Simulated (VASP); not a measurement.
# TiRh (P4/mmm) in VASP: single point with r2SCAN

Aim: the single point of TiRh with r2SCAN.

Everything below comes from runs of VASP 6.6.1. Logs are shortened: lines on timing, memory, paths and dates and some standing lists are left out, and cuts for length are marked.

### 1 The cell of the first run

It takes space group P4/mmm (No. 123, tetragonal). The conventional cell has a = 3.029 Å, b = 3.029 Å, c = 3.260 Å, α = 90.00°, β = 90.00°, γ = 90.00°. Within 3.5 Å of Ti (site symmetry 4/mmm) lie 8 Rh at 2.69 Å and 6 Ti at 3.03 to 3.26 Å. Rh (site symmetry 4/mmm) has 8 Ti at 2.69 Å and 6 Rh at 3.03 to 3.26 Å within 3.5 Å.

### 2 Single point, r2SCAN

POSCAR reads:

```
TiRh
1.0
    3.0289365938      0.0000000000      0.0000000000
    0.0000000000      3.0289365938      0.0000000000
    0.0000000000      0.0000000000      3.2600602696
Ti Rh
1 1
Direct
    0.5000000000      0.5000000000      0.5000000000
    0.0000000000      0.0000000000      0.0000000000
```

INCAR.step1 reads:

```
ALGO     = Normal         # electronic algorithm
EDIFF    = 1E-4           # SCF threshold, eV
ENCUT    = 520            # plane-wave cutoff, eV
GGA      = PE             # functional
ISMEAR   = 0              # smearing method
LASPH    = T              # aspherical terms in the spheres
LCHARG   = F              # write CHGCAR
LREAL    = F              # projectors in reciprocal space
LWAVE    = T              # write WAVECAR
NBANDS   = 20             # bands
NELM     = 100            # most SCF steps
PREC     = Accurate       # precision mode
SIGMA    = 0.15           # smearing width, eV
```

INCAR.step2 reads:

```
ALGO     = Normal         # electronic algorithm
EDIFF    = 1E-7           # SCF threshold, eV
ENCUT    = 520            # plane-wave cutoff, eV
ISIF     = 2              # what is computed and relaxed
ISMEAR   = 0              # smearing method
ISTART   = 1            
LASPH    = T              # aspherical terms in the spheres
LCHARG   = T              # write CHGCAR
LELF     = T              # ELF
LMIXTAU  = T            
LREAL    = F              # projectors in reciprocal space
LVHAR    = T            
LWAVE    = F              # write WAVECAR
METAGGA  = R2SCAN         # meta-GGA
NBANDS   = 20             # bands
NELM     = 100            # most SCF steps
PREC     = Accurate       # precision mode
SIGMA    = 0.15           # smearing width, eV
```

KPOINTS reads:

```
k-points
0
Gamma
  18 18 16
```

Potentials or basis: VASP PAW PBE potentials, release 64 (Ti_sv, Rh_pv).

Command:

```
cat potpaw_PBE.64/Ti_sv/POTCAR potpaw_PBE.64/Rh_pv/POTCAR > POTCAR
cp INCAR.step1 INCAR
mpirun -np 1 vasp_std > vasp.out
cp INCAR.step2 INCAR
mpirun -np 1 vasp_std > vasp.out
```

OUTCAR:

```text
EDIFF = 1E-7
   ENCUT = 520
   ISIF = 2
   ISMEAR = 0
   ISTART = 1
   LASPH = T
   LREAL = F
   METAGGA = R2SCAN
   NELM = 100
   PREC = Accurate

 ion  position               nearest neighbor table
   1  0.500  0.500  0.500-   2 2.69   2 2.69   2 2.69   2 2.69   2 2.69   2 2.69   2 2.69   2 2.69

   2  0.000  0.000  0.000-   1 2.69   1 2.69   1 2.69   1 2.69   1 2.69   1 2.69   1 2.69   1 2.69

  LATTYP: Found a simple tetragonal cell.
 ALAT       =     3.0289365938
 C/A-ratio  =     1.0763052209

  Lattice vectors:

 A1 = (   3.0289365938,   0.0000000000,   0.0000000000)
 A2 = (   0.0000000000,   3.0289365938,   0.0000000000)
 A3 = (   0.0000000000,   0.0000000000,   3.2600602696)

Analysis of symmetry for initial positions (statically):
=====================================================================
 Subroutine PRICEL returns:
 Original cell was already a primitive cell.

 Routine SETGRP: Setting up the symmetry group for a
 simple tetragonal supercell.

 Subroutine GETGRP returns: Found 16 space group operations
 (whereof 16 operations were pure point group operations)
 out of a pool of 16 trial point group operations.

The static configuration has the point symmetry D_4h.

Analysis of symmetry for dynamics (positions and initial velocities):
=====================================================================
 Subroutine PRICEL returns:
 Original cell was already a primitive cell.

 Routine SETGRP: Setting up the symmetry group for a
 simple tetragonal supercell.

 Subroutine GETGRP returns: Found 16 space group operations
 (whereof 16 operations were pure point group operations)
 out of a pool of 16 trial point group operations.

The dynamic configuration has the point symmetry D_4h.

 Subroutine INISYM returns: Found 16 space group operations
 (whereof 16 operations are pure point group operations),
 and found     1 'primitive' translations

----------------------------------------------------------------------------------------

                                     Primitive cell

  volume of cell :      29.9093

  direct lattice vectors                    reciprocal lattice vectors
     3.028936594  0.000000000  0.000000000     0.330148872  0.000000000  0.000000000
     0.000000000  3.028936594  0.000000000     0.000000000  0.330148872  0.000000000
     0.000000000  0.000000000  3.260060270     0.000000000  0.000000000  0.306742795

  length of vectors
     3.028936594  3.028936594  3.260060270     0.330148872  0.330148872  0.306742795

  position of ions in fractional coordinates (direct lattice)
     0.500000000  0.500000000  0.500000000
     0.000000000  0.000000000  0.000000000

  ion indices of the primitive-cell ions
   primitive index   ion index
                 1           1
                 2           2

----------------------------------------------------------------------------------------

 KPOINTS: k-points

Automatic generation of k-mesh.
 Grid dimensions read from file:
 generate k-points for:   18   18   16

 Generating k-lattice:

  Cartesian coordinates                     Fractional coordinates (reciprocal lattice)
     0.018341604  0.000000000  0.000000000     0.055555556  0.000000000  0.000000000
     0.000000000  0.018341604  0.000000000     0.000000000  0.055555556  0.000000000
     0.000000000  0.000000000  0.019171425     0.000000000  0.000000000  0.062500000

  Length of vectors
     0.018341604  0.018341604  0.019171425

  Shift w.r.t. Gamma in fractional coordinates (k-lattice)
     0.000000000  0.000000000  0.000000000

 Subroutine IBZKPT returns following result:
 ===========================================

 Found    495 irreducible k-points:

 Following reciprocal coordinates:
            Coordinates               Weight
  0.000000  0.000000  0.000000      1.000000
  0.055556  0.000000  0.000000      4.000000
  0.111111  0.000000  0.000000      4.000000
  0.166667  0.000000  0.000000      4.000000
  0.222222  0.000000  0.000000      4.000000
  0.277778  0.000000  0.000000      4.000000
[... 16 lines left out ...]
  0.277778  0.111111  0.000000      8.000000
  0.333333  0.111111  0.000000      8.000000
 [... further k-points ...]
   k-points           NKPTS =    495   k-points in BZ     NKDIM =    495   number of bands    NBANDS=     20
   number of dos      NEDOS =    301   number of ions     NIONS =      2
   total plane-waves  NPLWV =  13824
   dimension x,y,z NGX =    24 NGY =   24 NGZ =   24
   dimension x,y,z NGXF=    48 NGYF=   48 NGZF=   48
   ions per type =               1   1
   NGX,Y,Z   is equivalent  to a cutoff of  13.17, 13.17, 12.24 a.u.
   NGXF,Y,Z  is equivalent  to a cutoff of  26.35, 26.35, 24.48 a.u.
 SYSTEM =  unknown system
   PREC   = accura    normal or accurate (medium, high low for compatibility)
   ISTART =      1    job   : 0-new  1-cont  2-samecut
   ICHARG =      0    charge: 1-file 2-atom 10-const
   ISPIN  =      1    spin polarized calculation?
   LNONCOLLINEAR =      F non collinear calculations
   LSORBIT =      F    spin-orbit coupling
   LASPH  =      T    aspherical Exc in radial PAW
   ENCUT  =  520.0 eV  38.22 Ry    6.18 a.u.   5.63  5.63  6.06*2*pi/ulx,y,z
   NELM   =    100;   NELMIN=  2; NELMDL=  0     # of ELM steps
   EDIFF  = 0.1E-06   stopping-criterion for ELM
   LREAL  =      F    real-space projection
   EDIFFG = 0.1E-05   stopping-criterion for IOM
   NSW    =      0    number of steps for IOM
   IBRION =     -1    ionic relax: 0-MD 1-quasi-New 2-CG
   NFREE  =      0    steps in history (QN), initial steepest desc. (CG)
   ISIF   =      2    stress and relaxation
   ISYM   =      2    0-nonsym 1-usesym 2-fastsym
   POTIM  = 0.5000    time-step for ionic-motion
   TEBEG  =    0.0;   TEEND  =   0.0 temperature during run
   PSTRESS=    0.0 pullay stress
   NELECT =      27.0000    total number of electrons
   NUPDOWN=      -1.0000    fix difference up-down
   EMIN   =  10.00;   EMAX   =-10.00  energy-range for DOS
   EFERMI =   0.00;   METHOD = LEGACY
   ISMEAR =     0;   SIGMA  =   0.15  broadening in eV -4-tet -1-fermi 0-gaus
   EFERMI_NEDOS =   21; number of points for ismear=-14 and -15
   IALGO  =     38    algorithm
   IMIX   =      4    mixing-type and parameters
     AMIX     =   0.40;   BMIX     =  1.00
     AMIX_MAG =   1.60;   BMIX_MAG =  1.00
  volume/ion in A,a.u.               =      14.95       100.92
  Fermi-wavevector in a.u.,A,eV,Ry     =   1.582198  2.989920 34.060139  2.503350
  Thomas-Fermi vector in A             =   2.682157
   LORBIT       =      0    0 simple, 1 ext, 2 COOP (PROOUT), +10 PAW based schemes
   METAGGA = R2SCAN    functional components
   LHFCALC =     F    Hartree Fock is set to
   AEXX    =    0.0000 exact exchange contribution
   IVDW    =     0    specifies the selected vdW correction
   LEPSILON=     F    determine dielectric tensor
   LRPA    =     F    only Hartree local field effects (RPA)
 non-spin polarized calculation
 Gauss-broadening in eV      SIGMA  =   0.15
  energy-cutoff  :      520.00
  volume of cell :       29.91
 maximum number of plane-waves:       836
 NGX is ok and might be reduce to    24
   NGX = 11   NGY = 11   NGZ = 13

 number of electron      27.0000004 magnetization

 Free energy of the ion-electron system (eV)
  ---------------------------------------------------
  ext. energy  EPLUGINS =         0.00000000
  ---------------------------------------------------
  free energy    TOTEN  =       -38.67901187 eV

  energy without entropy =      -38.64914325  energy(sigma->0) =      -38.66407756

 E-fermi :  10.8346     XC(G=0): -13.9522

 val. band max:       10.8343233528   @ k =   0.5000   0.3333   0.2500
 cond. band min:      10.8348116403   @ k =   0.4444   0.3333   0.3125
 fundamental gap:      0.0004882875
 Fermi energy:        10.8346116469

 k-point     1 :       0.0000    0.0000    0.0000
  band No.  band energies     occupation
      1     -49.2050      2.00000
      2     -37.4893      2.00000
      3     -37.4782      2.00000
      4     -37.4782      2.00000
      5     -24.3230      2.00000
      6     -24.2615      2.00000
[... 12 lines left out ...]
     19      18.2694      0.00000
     20      20.6041      0.00000

 k-point     2 :       0.0556    0.0000    0.0000
  band No.  band energies     occupation
      1     -49.2043      2.00000
      2     -37.4888      2.00000
      3     -37.4818      2.00000
      4     -37.4778      2.00000
      5     -24.3228      2.00000
      6     -24.2699      2.00000
[... 12 lines left out ...]
     19      18.4872      0.00000
     20      20.3098      0.00000

 k-point     3 :       0.1111    0.0000    0.0000
  band No.  band energies     occupation
      1     -49.2023      2.00000
      2     -37.4923      2.00000
      3     -37.4875      2.00000
      4     -37.4766      2.00000
      5     -24.3220      2.00000
      6     -24.2937      2.00000
[... 12 lines left out ...]
     19      19.0743      0.00000
     20      19.5467      0.00000

 k-point     4 :       0.1667    0.0000    0.0000
  band No.  band energies     occupation
      1     -49.1992      2.00000
      2     -37.5083      2.00000
      3     -37.4854      2.00000
      4     -37.4749      2.00000
      5     -24.3301      2.00000
      6     -24.3209      2.00000
[... 12 lines left out ...]
     19      18.5347      0.00000
     20      19.9099      0.00000

 k-point     5 :       0.2222    0.0000    0.0000
  band No.  band energies     occupation
      1     -49.1954      2.00000
      2     -37.5279      2.00000
      3     -37.4829      2.00000
      4     -37.4727      2.00000
      5     -24.3745      2.00000
      6     -24.3196      2.00000
[... 12 lines left out ...]
     19      17.4462      0.00000
     20      20.9028      0.00000
[... 353 lines left out ...]
      6     -24.3194      2.00000
[... 12 lines left out ...]
     19      18.9958      0.00000
     20      20.3885      0.00000

 k-point    22 :       0.2222    0.1111    0.0000
  band No.  band energies     occupation
      1     -49.1924      2.00000
      2     -37.5270      2.00000
      3     -37.4873      2.00000
      4     -37.4813      2.00000
      5     -24.3715      2.00000
      6     -24.3176      2.00000
[... 12 lines left out ...]
     19      17.8689      0.00000
     20      21.2633      0.00000

 k-point    23 :       0.2778    0.1111    0.0000
  band No.  band energies     occupation
      1     -49.1883      2.00000
      2     -37.5480      2.00000
      3     -37.4853      2.00000
      4     -37.4787      2.00000
      5     -24.4173      2.00000
      6     -24.3157      2.00000
[... 12 lines left out ...]
     19      16.7620      0.00000
     20      22.2643      0.00000

 k-point    24 :       0.3333    0.1111    0.0000
  band No.  band energies     occupation
      1     -49.1844      2.00000
      2     -37.5677      2.00000
      3     -37.4834      2.00000
      4     -37.4762      2.00000
      5     -24.4602      2.00000
      6     -24.3140      2.00000
[... 12 lines left out ...]
     19      15.7751      0.00000
     20      23.3495      0.00000

 [... further k-points ...]
[... 5 lines left out ...]
  --------------------------------------------------------------------------------------
  -------------------------------------------------------------------------------------
  Total       -0.5918095     -0.5918095      0.0515696      0.0000000     -0.0000000     -0.0000000
  in kB      -31.7019911    -31.7019911      2.7624729      0.0000000     -0.0000000     -0.0000000
  external PRESSURE =     -20.2138364 kB  Pullay stress =       0.0000000 kB

 VOLUME and BASIS-vectors are now :
 -----------------------------------------------------------------------------
  energy-cutoff  :      520.00
  volume of cell :       29.91
      direct lattice vectors                 reciprocal lattice vectors
     3.028936594  0.000000000  0.000000000     0.330148872  0.000000000  0.000000000
     0.000000000  3.028936594  0.000000000     0.000000000  0.330148872  0.000000000
     0.000000000  0.000000000  3.260060270     0.000000000  0.000000000  0.306742795

 POSITION                                       TOTAL-FORCE (eV/Angst)
 -----------------------------------------------------------------------------------
      1.51447      1.51447      1.63003         0.000000      0.000000      0.000000
      0.00000      0.00000      0.00000         0.000000      0.000000      0.000000
 -----------------------------------------------------------------------------------
    total drift:                                0.000000      0.000000     -0.000000

  FREE ENERGIE OF THE ION-ELECTRON SYSTEM (eV)
  ---------------------------------------------------
  free  energy   TOTEN  =       -38.6790118685 eV

  energy  without entropy=      -38.6491432531  energy(sigma->0) =      -38.66407756
```

Wall time 17 min (1 thread of Intel Xeon 8259CL, shared host); peak memory 0.4 GiB.

Results:

```yaml
Free_energy: -38.6790 eV
Pressure: -2.0 GPa
Band_gap_on_the_k_mesh: zero (an odd number of electrons rules out a gap without spin polarisation)
```

Stress tensor (GPa, compression positive):
```
-3.17  0.00  0.00
 0.00 -3.17  0.00
 0.00  0.00  0.28
```

Caveat: the PAW data sets were made with another functional, which shifts forces and pressure a little.
